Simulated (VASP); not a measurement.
# HfMg3 (P1) in VASP: single point with PBE

Aim: the single point of HfMg3 with PBE.

Program: VASP 6.6.1. These are calculated values, not measurements. Logs are shortened: lines on timing, memory, paths and dates and some standing lists are left out, and cuts for length are marked.

## Step 1: The cell of the first run

The typed cell holds 4 atoms: a = 3.129 Å, b = 5.242 Å, c = 5.990 Å, α = 89.50°, β = 90.55°, γ = 89.79°.

The cell comes from a database or a generator and needn't be the stable form of this composition.

## Step 2: Single point, PBE (all atoms moved at random, cell strained at random)

Input file INCAR:

```
PREC = Accurate
ENCUT = 520
EDIFF = 1E-6
ISMEAR = 0
SIGMA = 0.1
LREAL = F
LASPH = T
NELM = 100
ALGO = Fast
ISIF = 2
LWAVE = F
LCHARG = F
GGA = PE
NBANDS = 16
```

Input file KPOINTS:

```
Automatic mesh
0
Gamma
  12 8 6
```

Input file POSCAR:

```
HfMg3
1.0
    3.1287905000      0.0058094093     -0.0151286700
    0.0097715002      5.2419517968      0.0228510603
   -0.0289675400      0.0260128509      5.9903714018
Mg Hf
3 1
Direct
    0.0156821452     -0.0049692268      0.6571667308
   -0.0272033166      0.4985243617      0.3290267551
    0.5041113991      0.4964553242      0.8497664116
    0.5074064673      0.0099895408      0.1640401025
```

Potentials or basis: VASP PAW PBE potentials, release 64 (Mg, Hf_pv).

Started as:

```console
cat potpaw_PBE.64/Mg/POTCAR potpaw_PBE.64/Hf_pv/POTCAR > POTCAR
mpirun -np 1 vasp_std > vasp.out
```

OUTCAR:

```text
PREC = Accurate
   ENCUT = 520
   EDIFF = 1E-6
   ISMEAR = 0
   LREAL = F
   LASPH = T
   NELM = 100
   ISIF = 2
   GGA = PE

 ion  position               nearest neighbor table
   1  0.016  0.995  0.657-   3 3.22   3 3.26   3 3.28   2 3.28   2 3.28   3 3.30   4 3.34   4 3.34
                             4 3.39   4 3.44
   2  0.973  0.499  0.329-   4 3.11   4 3.19   3 3.21   4 3.22   1 3.28   1 3.28   4 3.31   3 3.33
                             3 3.46   3 3.52
   3  0.504  0.496  0.850-   4 3.16   2 3.21   1 3.22   1 3.26   1 3.28   1 3.30   4 3.30   2 3.33
                             2 3.46   2 3.52
   4  0.507  0.010  0.164-   2 3.11   3 3.16   2 3.19   2 3.22   3 3.30   2 3.31   1 3.34   1 3.34
                             1 3.39   1 3.44

  LATTYP: Found a triclinic cell.
 ALAT       =     6.7315258852
 B/A-ratio  =     0.4648028578
 C/A-ratio  =     0.7787254777
 COS(alpha) =     0.0036996850
 COS(beta)  =     0.0094551493
 COS(gamma) =     0.4562039511

  Lattice vectors:

 A1 = (   3.0998229600,   0.0318222602,   5.9752427318)
 A2 = (   3.1287905000,   0.0058094093,  -0.0151286700)
 A3 = (   0.0097715002,   5.2419517968,   0.0228510603)

Analysis of symmetry for initial positions (statically):
=====================================================================
 Subroutine PRICEL returns:
 Original cell was already a primitive cell.

 Routine SETGRP: Setting up the symmetry group for a
 triclinic supercell.

 Subroutine GETGRP returns: Found  1 space group operations
 (whereof  1 operations were pure point group operations)
 out of a pool of  2 trial point group operations.

The static configuration has the point symmetry C_1 .

Analysis of symmetry for dynamics (positions and initial velocities):
=====================================================================
 Subroutine PRICEL returns:
 Original cell was already a primitive cell.

 Routine SETGRP: Setting up the symmetry group for a
 triclinic supercell.

 Subroutine GETGRP returns: Found  1 space group operations
 (whereof  1 operations were pure point group operations)
 out of a pool of  2 trial point group operations.

The dynamic configuration has the point symmetry C_1 .

 Subroutine INISYM returns: Found  1 space group operations
 (whereof  1 operations are pure point group operations),
 and found     1 'primitive' translations

----------------------------------------------------------------------------------------

                                     Primitive cell

  volume of cell :      98.2434

  direct lattice vectors                    reciprocal lattice vectors
     3.128790500  0.005809409 -0.015128670     0.319620928 -0.000602553  0.001548202
     0.009771500  5.241951797  0.022851060    -0.000358233  0.190772924 -0.000830153
    -0.028967540  0.026012851  5.990371402     0.000808568 -0.000729250  0.166941634

  length of vectors
     3.128832469  5.242010711  5.990497919     0.319625245  0.190775066  0.166945185

  position of ions in fractional coordinates (direct lattice)
     0.015682145  0.995030773  0.657166731
     0.972796683  0.498524362  0.329026755
     0.504111399  0.496455324  0.849766412
     0.507406467  0.009989541  0.164040103

  ion indices of the primitive-cell ions
   primitive index   ion index
                 1           1
                 2           2
                 3           3
                 4           4

----------------------------------------------------------------------------------------

 KPOINTS: Automatic mesh

Automatic generation of k-mesh.
 Grid dimensions read from file:
 generate k-points for:   12    8    6

 Generating k-lattice:

  Cartesian coordinates                     Fractional coordinates (reciprocal lattice)
     0.026635077 -0.000050213  0.000129017     0.083333333  0.000000000 -0.000000000
    -0.000044779  0.023846615 -0.000103769     0.000000000  0.125000000  0.000000000
     0.000134761 -0.000121542  0.027823606     0.000000000  0.000000000  0.166666667

  Length of vectors
     0.026635437  0.023846883  0.027824198

  Shift w.r.t. Gamma in fractional coordinates (k-lattice)
     0.000000000  0.000000000  0.000000000

 Subroutine IBZKPT returns following result:
 ===========================================

 Found    292 irreducible k-points:

 Following reciprocal coordinates:
            Coordinates               Weight
  0.000000  0.000000  0.000000      1.000000
  0.083333 -0.000000 -0.000000      2.000000
  0.166667  0.000000 -0.000000      2.000000
  0.250000 -0.000000  0.000000      2.000000
  0.333333 -0.000000 -0.000000      2.000000
  0.416667  0.000000 -0.000000      2.000000
[... 16 lines left out ...]
  0.250000  0.250000 -0.000000      2.000000
  0.333333  0.250000 -0.000000      2.000000
 [... further k-points ...]
   k-points           NKPTS =    292   k-points in BZ     NKDIM =    292   number of bands    NBANDS=     16
   number of dos      NEDOS =    301   number of ions     NIONS =      4
   total plane-waves  NPLWV =  46080
   dimension x,y,z NGX =    24 NGY =   40 NGZ =   48
   dimension x,y,z NGXF=    48 NGYF=   80 NGZF=   96
   ions per type =               3   1
   NGX,Y,Z   is equivalent  to a cutoff of  12.75, 12.69, 13.32 a.u.
   NGXF,Y,Z  is equivalent  to a cutoff of  25.50, 25.37, 26.64 a.u.
 SYSTEM =  unknown system
   PREC   = accura    normal or accurate (medium, high low for compatibility)
   ISTART =      0    job   : 0-new  1-cont  2-samecut
   ICHARG =      2    charge: 1-file 2-atom 10-const
   ISPIN  =      1    spin polarized calculation?
   LNONCOLLINEAR =      F non collinear calculations
   LSORBIT =      F    spin-orbit coupling
   LASPH  =      T    aspherical Exc in radial PAW
   ENCUT  =  520.0 eV  38.22 Ry    6.18 a.u.   5.82  9.75 11.14*2*pi/ulx,y,z
   NELM   =    100;   NELMIN=  2; NELMDL= -5     # of ELM steps
   EDIFF  = 0.1E-05   stopping-criterion for ELM
   LREAL  =      F    real-space projection
   EDIFFG = 0.1E-04   stopping-criterion for IOM
   NSW    =      0    number of steps for IOM
   IBRION =     -1    ionic relax: 0-MD 1-quasi-New 2-CG
   NFREE  =      0    steps in history (QN), initial steepest desc. (CG)
   ISIF   =      2    stress and relaxation
   ISYM   =      2    0-nonsym 1-usesym 2-fastsym
   POTIM  = 0.5000    time-step for ionic-motion
   TEBEG  =    0.0;   TEEND  =   0.0 temperature during run
   PSTRESS=    0.0 pullay stress
   NELECT =      16.0000    total number of electrons
   NUPDOWN=      -1.0000    fix difference up-down
   EMIN   =  10.00;   EMAX   =-10.00  energy-range for DOS
   EFERMI =   0.00;   METHOD = LEGACY
   ISMEAR =     0;   SIGMA  =   0.10  broadening in eV -4-tet -1-fermi 0-gaus
   EFERMI_NEDOS =   21; number of points for ismear=-14 and -15
   IALGO  =     68    algorithm
   IMIX   =      4    mixing-type and parameters
     AMIX     =   0.40;   BMIX     =  1.00
     AMIX_MAG =   1.60;   BMIX_MAG =  1.00
  volume/ion in A,a.u.               =      24.56       165.74
  Fermi-wavevector in a.u.,A,eV,Ry     =   0.894020  1.689452 10.874743  0.799271
  Thomas-Fermi vector in A             =   2.016171
   LORBIT       =      0    0 simple, 1 ext, 2 COOP (PROOUT), +10 PAW based schemes
   GGA     = PE    functional components
   LHFCALC =     F    Hartree Fock is set to
   AEXX    =    0.0000 exact exchange contribution
   IVDW    =     0    specifies the selected vdW correction
   LEPSILON=     F    determine dielectric tensor
   LRPA    =     F    only Hartree local field effects (RPA)
 non-spin polarized calculation
 RMM-DIIS sequential band-by-band and
 Gauss-broadening in eV      SIGMA  =   0.10
  energy-cutoff  :      520.00
  volume of cell :       98.24
 maximum number of plane-waves:      2667
   NGX = 11   NGY = 19   NGZ = 23

 number of electron      16.0000001 magnetization

 Free energy of the ion-electron system (eV)
  ---------------------------------------------------
  ext. energy  EPLUGINS =         0.00000000
  ---------------------------------------------------
  free energy    TOTEN  =       -13.62644545 eV

  energy without entropy =      -13.60941779  energy(sigma->0) =      -13.61793162

 E-fermi :   2.6242     XC(G=0):  -8.9459

 val. band max:        2.6233934017   @ k =  -0.3333  -0.2500   0.3333
 cond. band min:       2.6267124584   @ k =   0.2500  -0.1250   0.1667
 fundamental gap:      0.0033190567
 Fermi energy:         2.6241922380

 k-point     1 :       0.0000    0.0000    0.0000
  band No.  band energies     occupation
      1     -28.6013      2.00000
      2     -28.5523      2.00000
      3     -28.1453      2.00000
      4      -3.9685      2.00000
      5      -0.3302      2.00000
      6       0.5865      2.00000
[... 8 lines left out ...]
     15       6.4063      0.00000
     16       8.3953      0.00000

 k-point     2 :       0.0833   -0.0000   -0.0000
  band No.  band energies     occupation
      1     -28.5981      2.00000
      2     -28.5491      2.00000
      3     -28.1764      2.00000
      4      -3.8482      2.00000
      5      -0.2187      2.00000
      6       0.6669      2.00000
[... 8 lines left out ...]
     15       6.6319      0.00000
     16       8.4295      0.00000

 k-point     3 :       0.1667    0.0000   -0.0000
  band No.  band energies     occupation
      1     -28.5894      2.00000
      2     -28.5404      2.00000
      3     -28.2605      2.00000
      4      -3.4947      2.00000
      5       0.0975      2.00000
      6       0.8554      2.00000
[... 8 lines left out ...]
     15       7.0838      0.00000
     16       7.8534      0.00000
[... 362 lines left out ...]
 k-point    23 :       0.2500    0.2500   -0.0000
  band No.  band energies     occupation
      1     -28.5780      2.00000
      2     -28.5285      2.00000
      3     -28.3735      2.00000
      4      -2.5655      2.00000
      5       0.0278      2.00000
      6       1.1571      2.00000
[... 8 lines left out ...]
     15       7.1464      0.00000
     16       7.5412      0.00000

 k-point    24 :       0.3333    0.2500   -0.0000
  band No.  band energies     occupation
      1     -28.5660      2.00000
      2     -28.5170      2.00000
      3     -28.4840      2.00000
      4      -1.8185      2.00000
      5       0.5680      2.00000
      6       1.4503      2.00000
[... 8 lines left out ...]
     15       6.8074      0.00000
     16       7.3893      0.00000

 [... further k-points ...]

------------------------ aborting loop because EDIFF is reached ----------------------------------------

  FORCE on cell =-STRESS in cart. coord.  units (eV):
  Direction    XX          YY          ZZ          XY          YZ          ZX
  --------------------------------------------------------------------------------------
  -------------------------------------------------------------------------------------
  Total       -2.4257024     -2.4758229     -2.6842891      0.0088421     -0.1272435      0.3869279
  in kB      -39.5589507    -40.3763276    -43.7760448      0.1441997     -2.0751186      6.3101154
  external PRESSURE =     -41.2371077 kB  Pullay stress =       0.0000000 kB

 VOLUME and BASIS-vectors are now :
 -----------------------------------------------------------------------------
  energy-cutoff  :      520.00
  volume of cell :       98.24
      direct lattice vectors                 reciprocal lattice vectors
     3.128790500  0.005809409 -0.015128670     0.319620928 -0.000602553  0.001548202
     0.009771500  5.241951797  0.022851060    -0.000358233  0.190772924 -0.000830153
    -0.028967540  0.026012851  5.990371402     0.000808568 -0.000729250  0.166941634

 POSITION                                       TOTAL-FORCE (eV/Angst)
 -----------------------------------------------------------------------------------
      0.03975      5.23309      3.95917        -0.038659      0.061403     -0.014104
      3.03902      2.62745      1.96767         0.218010      0.128403      0.051619
      1.55749      2.62743      5.09413        -0.005467      0.088202      0.090831
      1.58291      0.05958      0.97521        -0.173885     -0.278009     -0.128345
 -----------------------------------------------------------------------------------
    total drift:                               -0.000154     -0.000155     -0.000123

  FREE ENERGIE OF THE ION-ELECTRON SYSTEM (eV)
  ---------------------------------------------------
  free  energy   TOTEN  =       -13.6264454502 eV

  energy  without entropy=      -13.6094177929  energy(sigma->0) =      -13.61793162
```

Wall time 4.6 min (1 thread of AMD EPYC 9R45 (Zen 5), shared host); peak memory 0.55 GiB.

Results:

```yaml
Free_energy: -13.6264 eV
Pressure: -4.1 GPa
Largest_force: 0.352 eV/Å
Band_gap_on_the_k_mesh: none (metal or under the smearing width)
```

Forces on the atoms (eV/Å):
```
Mg  -0.039  0.061 -0.014
Mg   0.218  0.128  0.052
Mg  -0.005  0.088  0.091
Hf  -0.174 -0.278 -0.128
```

Stress tensor (GPa, compression positive):
```
-3.96  0.01  0.63
 0.01 -4.04 -0.21
 0.63 -0.21 -4.38
```

Levels at points of the mesh, in eV from the Fermi level:
| k point | band 4 | band 5 | band 6 | band 7 | band 8 | band 9 | band 10 | band 11 | band 12 | band 13 |
| --- | --- | --- | --- | --- | --- | --- | --- | --- | --- | --- |
| (0.00, 0.00, 0.00) | -6.59 | -2.95 | -2.04 | -1.82 | -0.97 | -0.18 | 0.28 | 3.05 | 3.44 | 3.47 |
| (0.50, 0.00, 0.00) | -3.02 | -2.39 | -1.20 | -0.91 | -0.41 | 1.25 | 1.68 | 1.91 | 2.72 | 2.91 |
| (0.00, 0.50, 0.00) | -5.23 | -5.00 | -1.89 | -1.84 | -1.10 | -0.57 | 0.21 | 2.83 | 3.29 | 3.51 |
| (0.50, 0.50, 0.00) | -2.39 | -1.75 | -1.24 | -1.02 | -0.67 | 0.51 | 0.70 | 1.11 | 2.48 | 2.69 |
| (0.00, 0.00, 0.50) | -5.66 | -5.26 | -1.62 | -1.26 | -0.34 | 0.26 | 0.34 | 2.84 | 3.07 | 3.44 |
| (0.50, 0.00, 0.50) | -2.40 | -2.22 | -1.52 | -1.16 | -0.81 | 0.86 | 0.93 | 1.03 | 3.15 | 3.74 |
| (0.00, 0.50, 0.50) | -4.29 | -4.22 | -3.92 | -3.84 | -0.28 | 0.41 | 1.08 | 3.30 | 3.47 | 3.80 |
| (0.50, 0.50, 0.50) | -2.01 | -1.69 | -0.78 | -0.59 | -0.56 | -0.40 | -0.23 | 0.48 | 1.54 | 2.86 |

Spin-orbit coupling is left out, which matters for the levels of Hf.
